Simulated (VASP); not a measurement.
# TiPd2 (Immm) in VASP: further runs

The runs below take TiPd2 through single point, with PBEsol.

Program: VASP 6.6.1. These are calculated values, not measurements. Logs are shortened: lines on timing, memory, paths and dates and some standing lists are left out, and cuts for length are marked.

### Step 1. The cell of the first run

Symmetry: Immm, No. 71, orthorhombic system. The conventional cell has a = 3.133 Å, b = 3.460 Å, c = 8.765 Å, α = 90.00°, β = 90.00°, γ = 90.00°. Within 3.6 Å of Pd (site symmetry mm2) lie 5 Ti at 2.71 to 3.00 Å and 9 Pd at 2.76 to 3.46 Å. Within 3.6 Å of Ti (site symmetry mmm) lie 10 Pd at 2.71 to 3.00 Å and 4 Ti at 3.13 to 3.46 Å.

### Step 2. Single point, PBEsol (15.84 Å³/atom)

Input file INCAR:

```
SYSTEM = TiPd2
  PREC = Accurate
  ENCUT = 520
  EDIFF = 1E-7
  ISMEAR = -1
  SIGMA = 0.05
  LREAL = .False.
  LASPH = .True.
  NELM = 100
  ALGO = Fast
  ISIF = 2
  LWAVE = .False.
  LCHARG = .False.
  GGA = PS
  NBANDS = 23
```

Input file KPOINTS:

```
regular mesh
0
Gamma
  11 11 11
  0 0 0
```

Input file POSCAR:

```
TiPd2
1.0
   -1.5665791164      1.7299248599      4.3824826216
    1.5665791164     -1.7299248599      4.3824826216
    1.5665791164      1.7299248599     -4.3824826216
Pd Ti
2 1
Direct
    0.3423438700      0.3423438700      0.0000000000
    0.6576561300      0.6576561300      0.0000000000
    0.0000000000      0.0000000000      0.0000000000
```

Potentials or basis: VASP PAW PBE potentials, release 64 (Pd, Ti_sv).

On the command line:

```bash
$ cat potpaw_PBE.64/Pd/POTCAR potpaw_PBE.64/Ti_sv/POTCAR > POTCAR
$ mpirun -np 1 vasp_std > vasp.out
```

OUTCAR:

```text
SYSTEM = TiPd2
   PREC = Accurate
   ENCUT = 520
   EDIFF = 1E-7
   ISMEAR = -1
   LREAL = .False.
   LASPH = .True.
   NELM = 100
   ISIF = 2
   GGA = PS

 ion  position               nearest neighbor table
   1  0.342  0.342  0.000-   3 2.71   3 2.71   3 2.71   3 2.71   2 2.76   2 2.84   2 2.84   2 2.84
                             2 2.84   3 3.00
   2  0.658  0.658  0.000-   3 2.71   3 2.71   3 2.71   3 2.71   1 2.76   1 2.84   1 2.84   1 2.84
                             1 2.84   3 3.00
   3  0.000  0.000  0.000-   2 2.71   1 2.71   2 2.71   1 2.71   2 2.71   1 2.71   1 2.71   2 2.71
                             1 3.00   2 3.00

  LATTYP: Found a body centered orthorhombic cell.
 ALAT       =     3.1331582328
 B/A-ratio  =     1.1042690674
 C/A-ratio  =     2.7974856652

  Lattice vectors:

 A1 = (  -1.5665791164,   1.7299248599,   4.3824826216)
 A2 = (   1.5665791164,  -1.7299248599,   4.3824826216)
 A3 = (   1.5665791164,   1.7299248599,  -4.3824826216)

Analysis of symmetry for initial positions (statically):
=====================================================================
 Subroutine PRICEL returns:
 Original cell was already a primitive cell.

 Routine SETGRP: Setting up the symmetry group for a
 body centered orthorhombic supercell.

 Subroutine GETGRP returns: Found  8 space group operations
 (whereof  8 operations were pure point group operations)
 out of a pool of  8 trial point group operations.

The static configuration has the point symmetry D_2h.

Analysis of symmetry for dynamics (positions and initial velocities):
=====================================================================
 Subroutine PRICEL returns:
 Original cell was already a primitive cell.

 Routine SETGRP: Setting up the symmetry group for a
 body centered orthorhombic supercell.

 Subroutine GETGRP returns: Found  8 space group operations
 (whereof  8 operations were pure point group operations)
 out of a pool of  8 trial point group operations.

The dynamic configuration has the point symmetry D_2h.

 Subroutine INISYM returns: Found  8 space group operations
 (whereof  8 operations are pure point group operations),
 and found     1 'primitive' translations

----------------------------------------------------------------------------------------

                                     Primitive cell

  volume of cell :      47.5072

  direct lattice vectors                    reciprocal lattice vectors
    -1.566579116  1.729924860  4.382482622     0.000000000  0.289029895  0.114090584
     1.566579116 -1.729924860  4.382482622     0.319166772  0.000000000  0.114090584
     1.566579116  1.729924860 -4.382482622     0.319166772  0.289029895  0.000000000

  length of vectors
     4.965175131  4.965175131  4.965175131     0.310732910  0.338945556  0.430587632

  position of ions in fractional coordinates (direct lattice)
     0.342343870  0.342343870  0.000000000
     0.657656130  0.657656130  0.000000000
     0.000000000  0.000000000  0.000000000

  ion indices of the primitive-cell ions
   primitive index   ion index
                 1           1
                 2           2
                 3           3

----------------------------------------------------------------------------------------

 KPOINTS: regular mesh

Automatic generation of k-mesh.
 Grid dimensions read from file:
 generate k-points for:   11   11   11

 Generating k-lattice:

  Cartesian coordinates                     Fractional coordinates (reciprocal lattice)
     0.000000000  0.026275445  0.010371871     0.090909091  0.000000000  0.000000000
     0.029015161  0.000000000  0.010371871     0.000000000  0.090909091  0.000000000
     0.029015161  0.026275445  0.000000000     0.000000000  0.000000000  0.090909091

  Length of vectors
     0.028248446  0.030813232  0.039144330

  Shift w.r.t. Gamma in fractional coordinates (k-lattice)
     0.000000000  0.000000000  0.000000000

 Subroutine IBZKPT returns following result:
 ===========================================

 Found    216 irreducible k-points:

 Following reciprocal coordinates:
            Coordinates               Weight
  0.000000  0.000000  0.000000      1.000000
  0.090909  0.000000 -0.000000      4.000000
  0.181818  0.000000 -0.000000      4.000000
  0.272727 -0.000000  0.000000      4.000000
  0.363636  0.000000 -0.000000      4.000000
  0.454545  0.000000 -0.000000      4.000000
[... 16 lines left out ...]
  0.454545  0.181818 -0.000000      8.000000
 -0.454545  0.181818 -0.000000      8.000000
 [... further k-points ...]
   k-points           NKPTS =    216   k-points in BZ     NKDIM =    216   number of bands    NBANDS=     23
   number of dos      NEDOS =    301   number of ions     NIONS =      3
   total plane-waves  NPLWV =  64000
   dimension x,y,z NGX =    40 NGY =   40 NGZ =   40
   dimension x,y,z NGXF=    80 NGYF=   80 NGZF=   80
   ions per type =               2   1
   NGX,Y,Z   is equivalent  to a cutoff of  13.39, 13.39, 13.39 a.u.
   NGXF,Y,Z  is equivalent  to a cutoff of  26.79, 26.79, 26.79 a.u.
 SYSTEM =  TiPd2
   PREC   = accura    normal or accurate (medium, high low for compatibility)
   ISTART =      0    job   : 0-new  1-cont  2-samecut
   ICHARG =      2    charge: 1-file 2-atom 10-const
   ISPIN  =      1    spin polarized calculation?
   LNONCOLLINEAR =      F non collinear calculations
   LSORBIT =      F    spin-orbit coupling
   LASPH  =      T    aspherical Exc in radial PAW
   ENCUT  =  520.0 eV  38.22 Ry    6.18 a.u.   9.23  9.23  9.23*2*pi/ulx,y,z
   NELM   =    100;   NELMIN=  2; NELMDL= -5     # of ELM steps
   EDIFF  = 0.1E-06   stopping-criterion for ELM
   LREAL  =      F    real-space projection
   EDIFFG = 0.1E-05   stopping-criterion for IOM
   NSW    =      0    number of steps for IOM
   IBRION =     -1    ionic relax: 0-MD 1-quasi-New 2-CG
   NFREE  =      0    steps in history (QN), initial steepest desc. (CG)
   ISIF   =      2    stress and relaxation
   ISYM   =      2    0-nonsym 1-usesym 2-fastsym
   POTIM  = 0.5000    time-step for ionic-motion
   TEBEG  =    0.0;   TEEND  =   0.0 temperature during run
   PSTRESS=    0.0 pullay stress
   NELECT =      32.0000    total number of electrons
   NUPDOWN=      -1.0000    fix difference up-down
   EMIN   =  10.00;   EMAX   =-10.00  energy-range for DOS
   EFERMI =   0.00;   METHOD = LEGACY
   ISMEAR =    -1;   SIGMA  =   0.05  broadening in eV -4-tet -1-fermi 0-gaus
   EFERMI_NEDOS =   21; number of points for ismear=-14 and -15
   IALGO  =     68    algorithm
   IMIX   =      4    mixing-type and parameters
     AMIX     =   0.40;   BMIX     =  1.00
     AMIX_MAG =   1.60;   BMIX_MAG =  1.00
  volume/ion in A,a.u.               =      15.84       106.86
  Fermi-wavevector in a.u.,A,eV,Ry     =   1.435065  2.711880 28.019995  2.059412
  Thomas-Fermi vector in A             =   2.554405
   LORBIT       =      0    0 simple, 1 ext, 2 COOP (PROOUT), +10 PAW based schemes
   GGA     = PS    functional components
   LHFCALC =     F    Hartree Fock is set to
   AEXX    =    0.0000 exact exchange contribution
   IVDW    =     0    specifies the selected vdW correction
   LEPSILON=     F    determine dielectric tensor
   LRPA    =     F    only Hartree local field effects (RPA)
 non-spin polarized calculation
 RMM-DIIS sequential band-by-band and
  energy-cutoff  :      520.00
  volume of cell :       47.51
 maximum number of plane-waves:      1298
 NGX is ok and might be reduce to    40
   NGX = 19   NGY = 19   NGZ = 19

 number of electron      32.0000001 magnetization

 Free energy of the ion-electron system (eV)
  ---------------------------------------------------
  ext. energy  EPLUGINS =         0.00000000
  ---------------------------------------------------
  free energy    TOTEN  =       -22.11035280 eV

  energy without entropy =      -22.09639791  energy(sigma->0) =      -22.10337536

 E-fermi :   9.1449     XC(G=0): -12.6588

 val. band max:        9.1405032266   @ k =   0.3636   0.1818   0.0909
 cond. band min:       9.1476492758   @ k =  -0.4545   0.1818  -0.0000
 fundamental gap:      0.0071460492
 Fermi energy:         9.1448829065

 k-point     1 :       0.0000    0.0000    0.0000
  band No.  band energies     occupation
      1     -48.0426      2.00000
      2     -24.3485      2.00000
      3     -24.3300      2.00000
      4     -24.2827      2.00000
      5       2.1362      2.00000
      6       4.9600      2.00000
[... 15 lines left out ...]
     22      14.4186      0.00000
     23      19.7388      0.00000

 k-point     2 :       0.0909    0.0000   -0.0000
  band No.  band energies     occupation
      1     -48.0422      2.00000
      2     -24.3479      2.00000
      3     -24.3351      2.00000
      4     -24.2825      2.00000
      5       2.2810      2.00000
      6       4.9337      2.00000
[... 15 lines left out ...]
     22      14.8825      0.00000
     23      18.2819      0.00000

 k-point     3 :       0.1818    0.0000   -0.0000
  band No.  band energies     occupation
      1     -48.0412      2.00000
      2     -24.3490      2.00000
      3     -24.3462      2.00000
      4     -24.2819      2.00000
      5       2.6991      2.00000
      6       4.8764      2.00000
[... 15 lines left out ...]
     22      15.2507      0.00000
     23      16.8486      0.00000
[... 495 lines left out ...]
 k-point    23 :       0.4545    0.1818   -0.0000
  band No.  band energies     occupation
      1     -48.0333      2.00000
      2     -24.3875      2.00000
      3     -24.3373      2.00000
      4     -24.3299      2.00000
      5       4.5907      2.00000
      6       4.8742      2.00000
[... 15 lines left out ...]
     22      12.7703      0.00000
     23      17.1429      0.00000

 k-point    24 :      -0.4545    0.1818   -0.0000
  band No.  band energies     occupation
      1     -48.0333      2.00000
      2     -24.3876      2.00000
      3     -24.3371      2.00000
      4     -24.3299      2.00000
      5       4.6396      2.00000
      6       4.6477      2.00000
[... 15 lines left out ...]
     22      13.1567      0.00000
     23      16.8711      0.00000

 [... further k-points ...]

------------------------ aborting loop because EDIFF is reached ----------------------------------------

  FORCE on cell =-STRESS in cart. coord.  units (eV):
  Direction    XX          YY          ZZ          XY          YZ          ZX
  --------------------------------------------------------------------------------------
  -------------------------------------------------------------------------------------
  Total       -3.0740549     -2.9316162     -3.1392671     -0.0000000      0.0000000      0.0000000
  in kB     -103.6722283    -98.8684960   -105.8715046     -0.0000000      0.0000000      0.0000000
  external PRESSURE =    -102.8040763 kB  Pullay stress =       0.0000000 kB

 VOLUME and BASIS-vectors are now :
 -----------------------------------------------------------------------------
  energy-cutoff  :      520.00
  volume of cell :       47.51
      direct lattice vectors                 reciprocal lattice vectors
    -1.566579116  1.729924860  4.382482622     0.000000000  0.289029895  0.114090584
     1.566579116 -1.729924860  4.382482622     0.319166772  0.000000000  0.114090584
     1.566579116  1.729924860 -4.382482622     0.319166772  0.289029895  0.000000000

 POSITION                                       TOTAL-FORCE (eV/Angst)
 -----------------------------------------------------------------------------------
      0.00000      0.00000      3.00063         0.000000     -0.000000      0.094794
      0.00000      0.00000      5.76433        -0.000000      0.000000     -0.094794
      0.00000      0.00000      0.00000        -0.000000     -0.000000     -0.000000
 -----------------------------------------------------------------------------------
    total drift:                               -0.000000     -0.000000      0.000000

  FREE ENERGIE OF THE ION-ELECTRON SYSTEM (eV)
  ---------------------------------------------------
  free  energy   TOTEN  =       -22.1103528031 eV

  energy  without entropy=      -22.0963979142  energy(sigma->0) =      -22.10337536
```

It took 38 min on 1 thread of Intel Xeon 8259CL, shared host; peak memory 0.42 GiB.

What came out:

```yaml
Free_energy: -22.1104 eV
Pressure: -10.3 GPa
Largest_force: 0.095 eV/Å
Band_gap_on_the_k_mesh: zero (bands 16 and 17 overlap by 1.13 eV)
```

Forces on the atoms (eV/Å):
```
Pd   0.000  0.000  0.095
Pd   0.000  0.000 -0.095
Ti   0.000  0.000  0.000
```

Caveat: the cell stands under tension; the PAW data sets were made with another functional, which shifts forces and pressure a little.

### Step 3. Single point, PBEsol (16.14 Å³/atom)

This run uses another cell than the first one, of 16.14 Å³/atom.

Input file INCAR:

```
SYSTEM = TiPd2
PREC = Accurate
ENCUT = 520
EDIFF = 1E-6
ISMEAR = -1
SIGMA = 0.05
LREAL = .FALSE.
LASPH = .TRUE.
NELM = 60
ALGO = Fast
ISIF = 2
LWAVE = .FALSE.
LCHARG = .FALSE.
GGA = PS
NBANDS = 23
```

Input file KPOINTS:

```
Automatic mesh
0
G
  11 11 11
  0 0 0
```

Input file POSCAR:

```
TiPd2
1.0
   -1.5765575964      1.7409437866      4.4103972762
    1.5765575964     -1.7409437866      4.4103972762
    1.5765575964      1.7409437866     -4.4103972762
Pd Ti
2 1
Direct
    0.3423438700      0.3423438700      0.0000000000
    0.6576561300      0.6576561300      0.0000000000
    0.0000000000      0.0000000000      0.0000000000
```

Potentials or basis: VASP PAW PBE potentials, release 64 (Pd, Ti_sv).

On the command line:

```bash
$ cat potpaw_PBE.64/Pd/POTCAR potpaw_PBE.64/Ti_sv/POTCAR > POTCAR
$ mpirun -np 1 vasp_std > vasp.out
```

Run time: 28 min. Hardware: 1 thread of Intel Xeon 8259CL, shared host; peak memory 0.42 GiB.

Results (log left out):

* Free energy: -22.0450 eV
* Pressure: -12.7 GPa
* Largest force: 0.140 eV/Å
* Band gap on the k mesh: zero (bands 16 and 17 overlap by 1.09 eV)

Forces on the atoms (eV/Å):
```
Pd   0.000  0.000  0.140
Pd   0.000  0.000 -0.140
Ti   0.000  0.000  0.000
```

Stress tensor (GPa, compression positive):
```
-12.63   0.00   0.00
  0.00 -12.37   0.00
  0.00   0.00 -13.11
```

Levels at points of the mesh, in eV from the Fermi level:
| k point | band 12 | band 13 | band 14 | band 15 | band 16 | band 17 | band 18 | band 19 | band 20 | band 21 |
| --- | --- | --- | --- | --- | --- | --- | --- | --- | --- | --- |
| (0.00, 0.00, 0.00) | -2.43 | -2.28 | -2.13 | -1.39 | -0.54 | 0.59 | 0.79 | 1.12 | 1.99 | 4.68 |

Caveat: the cell stands under tension; the PAW data sets were made with another functional, which shifts forces and pressure a little.
